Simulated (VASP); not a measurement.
# SrCo2As2: structure and properties in VASP, part 3 of 8

Aim: relax SrCo2As2 with AM05, compute its properties on that cell and hold them against experiment. The start is a computed cell from the Materials Project.

VASP 6.6.1; AM05, spin-polarised from a ferromagnetic start; plane waves and PAW (Sr_sv, Co, As).

Still holding for the runs below: The magnetic state follows from one typed start and may not be the lowest.

So far, moment of the cell, from the last line of the log (μB): step 2 (full relaxation (AM05)) 0.950. The relaxed cell has a = 3.891, c = 11.515 Å (conventional setting).

## 4. Density, ELF and potential (AM05)

The relaxed cell gets a fresh self-consistent run, on a basis set for its own volume, to fix the density and to check the remaining stress.

File INCAR:

```
SYSTEM = SrCo2As2
PREC = Accurate
ENCUT = 400
EDIFF = 1E-06
NELM = 100
ISMEAR = 1
SIGMA = 0.2
LREAL = .FALSE.
ALGO = Normal
GGA = AM
NBANDS = 27
ISPIN = 2
MAGMOM = 0 2 2 0 0
LMAXMIX = 4
LORBIT = 11
LWAVE = .FALSE.
LCHARG = .TRUE.
ISIF = 2
LELF = .TRUE.
LVHAR = .TRUE.
```

File POSCAR:

```
SrCo2As2
1.0
   -1.9452979352      1.9452979352      5.7573580033
    1.9452979352     -1.9452979352      5.7573580033
    1.9452979352      1.9452979352     -5.7573580033
Sr Co As
1 2 2
Direct
    0.0000000000      0.0000000000      0.0000000000
    0.7500000000      0.2500000000      0.5000000000
    0.2500000000      0.7500000000      0.5000000000
    0.3557672873      0.3557672873      0.0000000000
    0.6442327127      0.6442327127      0.0000000000
```

File KPOINTS:

```
Automatic mesh
0
Gamma
7 7 7
0 0 0
```

Potentials, in the order of the species: Sr_sv, Co and As (PBE family, release 64).

Started as:

```
mpirun -np 4 vasp_std
```

The log of the run:

```text
[banner, memory and clock lines left out]
running    4 mpi-ranks, on    1 nodes
 distrk:  each k-point on    4 cores,    1 groups
 distr:  one band on    1 cores,    4 groups

 POSCAR found type information on POSCAR SrCoAs
 POSCAR found :  3 types and       5 ions
 [... a notice as in an earlier step ...]

 LDA part: xc-table for (Slater+PW92), standard interpolation
|                                                                             |
|           W    W    AA    RRRRR   N    N  II  N    N   GGGG   !!!           |
|           W    W   A  A   R    R  NN   N  II  NN   N  G    G  !!!           |
|           W    W  A    A  R    R  N N  N  II  N N  N  G       !!!           |
|           W WW W  AAAAAA  RRRRR   N  N N  II  N  N N  G  GGG   !            |
|           WW  WW  A    A  R   R   N   NN  II  N   NN  G    G                |
|           W    W  A    A  R    R  N    N  II  N    N   GGGG   !!!           |
|                                                                             |
|     The number of bands has been changed from the values supplied in        |
|     The orbitals not found in the WAVECAR file will be initialized with     |
|     random numbers, which is usually adequate. For correlated               |
|     calculations, however, you should redo the groundstate calculation.     |
|     I found NBANDS = 27. Now, NBANDS = 28.                                  |
|                                                                             |

 POSCAR, INCAR and KPOINTS ok, starting setup
 FFT: planning ... GRIDC
 FFT: planning ... GRID_SOFT
 FFT: planning ... GRID
 WAVECAR not read
 entering main loop
       N       E                     dE             d eps       ncg     rms          rms(c)
DAV:   1     0.242824164661E+03    0.24282E+03   -0.14293E+04  4480   0.115E+03
DAV:   2    -0.128331560744E+02   -0.25566E+03   -0.24475E+03  4540   0.290E+02
DAV:   3    -0.313235425883E+02   -0.18490E+02   -0.17934E+02  5532   0.879E+01
DAV:   4    -0.320723084298E+02   -0.74877E+00   -0.74313E+00  7304   0.158E+01
DAV:   5    -0.320910799087E+02   -0.18771E-01   -0.18749E-01  6028   0.210E+00    0.295E+01
DAV:   6    -0.425670429580E+02   -0.10476E+02   -0.78180E+01  5648   0.113E+02    0.335E+01
DAV:   7    -0.292081857925E+02    0.13359E+02   -0.38997E+01  5632   0.915E+01    0.855E+00
DAV:   8    -0.296945060027E+02   -0.48632E+00   -0.45985E+00  5796   0.107E+01    0.737E+00
DAV:   9    -0.294892568239E+02    0.20525E+00   -0.65132E-01  6476   0.927E+00    0.284E+00
DAV:  10    -0.294873329565E+02    0.19239E-02   -0.53241E-02  6372   0.137E+00    0.164E+00
DAV:  11    -0.294962265498E+02   -0.88936E-02   -0.13718E-02  6456   0.107E+00    0.941E-01
DAV:  12    -0.295021936641E+02   -0.59671E-02   -0.95374E-03  6280   0.830E-01    0.538E-01
DAV:  13    -0.295050050771E+02   -0.28114E-02   -0.38008E-03  6400   0.617E-01    0.277E-01
DAV:  14    -0.295053172329E+02   -0.31216E-03   -0.19059E-03  6804   0.388E-01    0.171E-01
DAV:  15    -0.295052899729E+02    0.27260E-04   -0.11482E-03  5984   0.346E-01    0.116E-01
DAV:  16    -0.295053572888E+02   -0.67316E-04   -0.14565E-04  6068   0.138E-01    0.296E-02
DAV:  17    -0.295053584641E+02   -0.11753E-05   -0.11530E-05  6000   0.259E-02    0.103E-02
DAV:  18    -0.295053581660E+02    0.29806E-06   -0.78532E-07  2840   0.846E-03
   1 F= -.29505358E+02 E0= -.29506699E+02  d E =0.402317E-02  mag=     0.9497
```

Run time: 43 s. Hardware: 4 MPI ranks of Intel Xeon 6975P-C (Granite Rapids), shared host; peak memory 0.81 GiB; 2.8 min of CPU time.

From OUTCAR (step 4):

```text
The static configuration has the point symmetry D_4h.

 Found     40 irreducible k-points:

   k-points           NKPTS =     40   k-points in BZ     NKDIM =     40   number of bands    NBANDS=     28

   NELECT =      38.0000    total number of electrons

 E-fermi :   6.6186

 k-point     3 :       0.2857    0.0000    0.0000
  band No.  band energies     occupation
    ...
     15       5.1703      1.00000
     16       5.1772      1.00000
     17       5.1997      1.00000
     18       5.4216      1.00000
     19       6.4808      0.95600
     20       6.8708     -0.03526
     21       7.9461     -0.00000
     22       8.6736     -0.00000
     23       9.4742     -0.00000
     24      10.4185     -0.00000
    ...

 k-point     4 :       0.4286   -0.0000    0.0000
  band No.  band energies     occupation
    ...
     14       4.7398      1.00000
     15       4.7763      1.00000
     16       4.8630      1.00000
     17       5.0799      1.00000
     18       5.3049      1.00000
     19       6.7882     -0.00136
     20       7.1230     -0.00105
     21       7.7118     -0.00000
     22       8.0748     -0.00000
     23       9.7158     -0.00000
    ...

 k-point     5 :       0.1429    0.1429    0.0000
  band No.  band energies     occupation
    ...
     15       5.1703      1.00000
     16       5.4001      1.00000
     17       5.4053      1.00000
     18       5.5757      1.00000
     19       6.3299      1.03008
     20       6.9447     -0.02167
     21       7.5912     -0.00000
     22       9.0251     -0.00000
     23       9.4956     -0.00000
     24      10.4879     -0.00000
    ...

 k-point     6 :       0.2857    0.1429    0.0000
  band No.  band energies     occupation
    ...
     15       5.0223      1.00000
     16       5.1828      1.00000
     17       5.2658      1.00000
     18       5.4878      1.00000
     19       6.5464      0.78466
     20       6.6482      0.37607
     21       7.5305     -0.00000
     22       8.1310     -0.00000
     23       9.8299     -0.00000
     24      10.4319     -0.00000
    ...

  Total        0.0313247      0.0313247      0.0424028      0.0000000      0.0000000      0.0000000
  in kB        0.5758935      0.5758935      0.7795604      0.0000000      0.0000000      0.0000000
  external PRESSURE =       0.6437825 kB  Pullay stress =       0.0000000 kB

 POSITION                                       TOTAL-FORCE (eV/Angst)
 -----------------------------------------------------------------------------------
      0.00000      0.00000      0.00000        -0.000000     -0.000000      0.000000
      0.00000      1.94530      2.87868        -0.000000      0.000000      0.000000
      1.94530      0.00000      2.87868        -0.000000     -0.000000      0.000000
      0.00000      0.00000      4.09656         0.000000      0.000000     -0.003966
      0.00000      0.00000      7.41816        -0.000000     -0.000000      0.003966
 -----------------------------------------------------------------------------------
    total drift:                               -0.000000     -0.000000      0.000000

  FREE ENERGIE OF THE ION-ELECTRON SYSTEM (eV)
  ---------------------------------------------------
  free  energy   TOTEN  =       -29.5053581660 eV

  energy  without entropy=      -29.5093813326  energy(sigma->0) =      -29.50669922

 total charge
# of ion       s       p       d       tot
------------------------------------------
    1        2.009   5.738   0.262   8.008
    2        0.428   0.508   7.485   8.421
    3        0.428   0.508   7.485   8.421
    4        1.211   1.580   0.089   2.880
    5        1.211   1.580   0.089   2.880
--------------------------------------------------
tot          5.288   9.914  15.409  30.611

 magnetization (x)
# of ion       s       p       d       tot
------------------------------------------
    1        0.001   0.002   0.009   0.011
    2        0.007   0.001   0.444   0.452
    3        0.007   0.001   0.444   0.452
    4        0.001   0.001  -0.001   0.000
    5        0.001   0.001  -0.001   0.000
--------------------------------------------------
tot          0.017   0.005   0.895   0.916

[... 9 parts as in an earlier step ...]

[... 7 further parts left out ...]
```

With spin, VASP writes an ELF for each channel.

Numbers from this step:

* SCF cycles: 18
* bands: 28
* pressure: 0.06438 GPa
* moment of the cell, from the last line of the log: 0.9497 μB

Valence electrons inside each PAW sphere by angular momentum. Sphere charges, by row:

```csv
atom,s (e),p (e),d (e),tot (e)
Sr1,2.009,5.738,0.262,8.008
Co2,0.428,0.508,7.485,8.421
Co3,0.428,0.508,7.485,8.421
As4,1.211,1.58,0.089,2.88
As5,1.211,1.58,0.089,2.88
```

Spin density in the ac plane of the conventional cell at fractional y = 0.000, with atoms of Sr and Co and As within 0.2 Å of it.

Values in e/Å³, 24 rows by 14 columns, each cell a mean:
```
0.00 0.00 0.00 0.00 0.00 0.00 0.00 0.00 0.00 0.00 0.00 0.00 0.00 0.00
0.00 0.00 0.00 0.00 0.00 0.00 0.00 0.00 0.00 0.00 0.00 0.00 0.00 0.00
0.00 0.00 0.00 0.00 0.00 0.00 0.00 0.00 0.00 0.00 0.00 0.00 0.00 0.00
0.00 0.00 0.00 0.00 0.00 0.00 0.00 0.01 0.00 0.00 0.00 0.00 0.00 0.00
0.00 0.00 0.00 0.00 0.01 0.04 0.10 0.13 0.07 0.02 0.00 0.00 0.00 0.00
0.00 0.00 0.00 0.00 0.04 0.20 0.46 0.55 0.36 0.11 0.01 0.00 0.00 0.00
0.00 0.00 0.00 0.00 0.02 0.13 0.33 0.40 0.25 0.07 0.01 0.00 0.00 0.00
0.00 0.00 0.00 0.00 0.00 0.01 0.04 0.05 0.03 0.00 0.00 0.00 0.00 0.00
0.00 0.00 0.00 0.00 0.00 0.00 0.00 0.00 0.00 0.00 0.00 0.00 0.00 0.00
0.00 0.00 0.00 0.00 0.00 0.00 0.00 0.00 0.00 0.00 0.00 0.00 0.00 0.00
0.00 0.00 0.00 0.00 0.00 0.00 0.00 0.00 0.00 0.00 0.00 0.00 0.00 0.00
0.00 0.00 0.00 0.00 0.00 0.00 0.00 0.00 0.00 0.00 0.00 0.00 0.00 0.00
0.00 0.00 0.00 0.00 0.00 0.00 0.00 0.00 0.00 0.00 0.00 0.00 0.00 0.00
0.00 0.00 0.00 0.00 0.00 0.00 0.00 0.00 0.00 0.00 0.00 0.00 0.00 0.00
0.00 0.00 0.00 0.00 0.00 0.00 0.00 0.00 0.00 0.00 0.00 0.00 0.00 0.00
0.00 0.00 0.00 0.00 0.00 0.00 0.00 0.01 0.00 0.00 0.00 0.00 0.00 0.00
0.00 0.00 0.00 0.00 0.00 0.03 0.10 0.13 0.07 0.01 0.00 0.00 0.00 0.00
0.00 0.00 0.00 0.00 0.03 0.20 0.46 0.55 0.36 0.11 0.01 0.00 0.00 0.00
0.00 0.00 0.00 0.00 0.02 0.13 0.33 0.40 0.25 0.07 0.01 0.00 0.00 0.00
0.00 0.00 0.00 0.00 0.00 0.01 0.04 0.05 0.03 0.01 0.00 0.00 0.00 0.00
0.00 0.00 0.00 0.00 0.00 0.00 0.00 0.00 0.00 0.00 0.00 0.00 0.00 0.00
0.00 0.00 0.00 0.00 0.00 0.00 0.00 0.00 0.00 0.00 0.00 0.00 0.00 0.00
0.00 0.00 0.00 0.00 0.00 0.00 0.00 0.00 0.00 0.00 0.00 0.00 0.00 0.00
0.00 0.00 0.00 0.00 0.00 0.00 0.00 0.00 0.00 0.00 0.00 0.00 0.00 0.00
```
Columns run along a (3.9 Å), rows up along c (11.5 Å), edges of the conventional cell, whose origin can differ from the input's. Atoms in or near the plane, at fractional coordinates: Sr at (0.00, 0.00), Co at (0.50, 0.75), Co at (0.50, 0.25), As at (0.00, 0.36), As at (0.00, 0.64).

ELF of up spins in the ac plane of the conventional cell at fractional y = 0.000, with atoms of Sr and Co and As within 0.2 Å of it. It is the smooth field of the valence electrons, not physical close to the nuclei.

Ten even steps from '_' (0.00) to '@' (0.83), each cell a mean:
```
%%@@@@%%--________..++@@@@%%
%%%%**--......::..__..++##%%
::::......::----::::......::
____..::::::::::::::::....__
::::::::::..........::::::::
====--::..________..::--====
######==--..______..--++####
**##%%%%++--::..::--**%%%%##
++##@@@@##++------**%%@@%%**
@@@@@@@@##++----==**%%@@@@@@
@@@@%%##++--....::--**##%%@@
++====--::..______..::--====
****++==::....__..::--++****
@@@@@@%%**==::::--++##@@@@@@
%%@@@@@@##++----==**%%@@@@%%
++##@@@@**==::::--++%%@@%%**
##%%%%##==::......--++##%%##
****++--::________..--==****
------::..________..::::----
....::::::::......::::::....
____....::::::--::::::..____
++==::......::::::......--==
@@@@%%++..__......__--##@@@@
**%%@@%%--________..**@@@@##
```
Columns run along a (3.9 Å), rows up along c (11.5 Å), edges of the conventional cell, whose origin can differ from the input's. Atoms in or near the plane, at fractional coordinates: Sr at (0.00, 0.00), Co at (0.50, 0.75), Co at (0.50, 0.25), As at (0.00, 0.36), As at (0.00, 0.64).

Electrostatic potential energy in the ac plane of the conventional cell at fractional y = 0.000, with atoms of Sr and Co and As within 0.2 Å of it. With pseudopotentials it is smooth inside the atoms' cores, unlike the true potential.

Ten even steps from '_' (-65 eV) to '@' (2 eV), each cell a mean:
```
++**####%%@@@@@@@@@@%%##**++
####%%%%@@@@@@@@@@@@@@%%####
@@@@@@@@@@@@@@@@@@@@@@@@@@@@
@@@@@@@@@@@@@@@@@@@@@@@@@@@@
@@@@@@@@%%##++==**%%@@@@@@@@
@@@@@@@@##::______==%%@@@@@@
**##%%%%##--____..++%%%%%%##
==--==%%%%%%######%%%%**----
##==--##@@@@@@@@@@@@%%++--++
----++%%@@@@@@@@@@@@@@##==--
%%%%@@@@@@@@@@@@@@@@@@@@@@%%
@@@@@@@@@@@@@@@@@@@@@@@@@@@@
@@@@@@@@@@@@@@@@@@@@@@@@@@@@
**##%%@@@@@@@@@@@@@@@@@@##**
==--==%%@@@@@@@@@@@@@@**----
##==--##@@@@@@@@@@@@%%++--++
--==**%%%%##++==**##%%##++--
%%%%@@%%##::______==%%@@@@%%
@@@@@@@@##--____..++%%@@@@@@
@@@@@@@@@@%%######%%@@@@@@@@
@@@@@@@@@@@@@@@@@@@@@@@@@@@@
%%%%%%@@@@@@@@@@@@@@@@@@%%%%
**####%%@@@@@@@@@@@@%%%%##**
++++**##%%@@@@@@@@@@%%##**++
```
Columns run along a (3.9 Å; values clipped at the 3rd and 97th percentile), rows up along c (11.5 Å), edges of the conventional cell, whose origin can differ from the input's. Atoms in or near the plane, at fractional coordinates: Sr at (0.00, 0.00), Co at (0.50, 0.75), Co at (0.50, 0.25), As at (0.00, 0.36), As at (0.00, 0.64).

In this run the pressure is 0.06 GPa, small enough to go on.

(Continued in part 4 of 8.)

[Lines on the potential files, build, host, timing and source positions are cut from VASP's logs without a mark.]

[Logs are printed without paths, hosts, clocks, repeated set-up lines and the standing remarks that a program may print on its own settings, such as how far it seeks lower states.]

[Hosts, paths, dates, database ids (printed as entryN), source tags and the programs' standing remarks are cut or masked in the printed files.]

[A measured line is paired with the nearest computed mode of its activity, which favours agreement.]

[In band tables of VASP the shares of atoms and orbitals are scaled to a sum of 1 inside the atoms' spheres.]
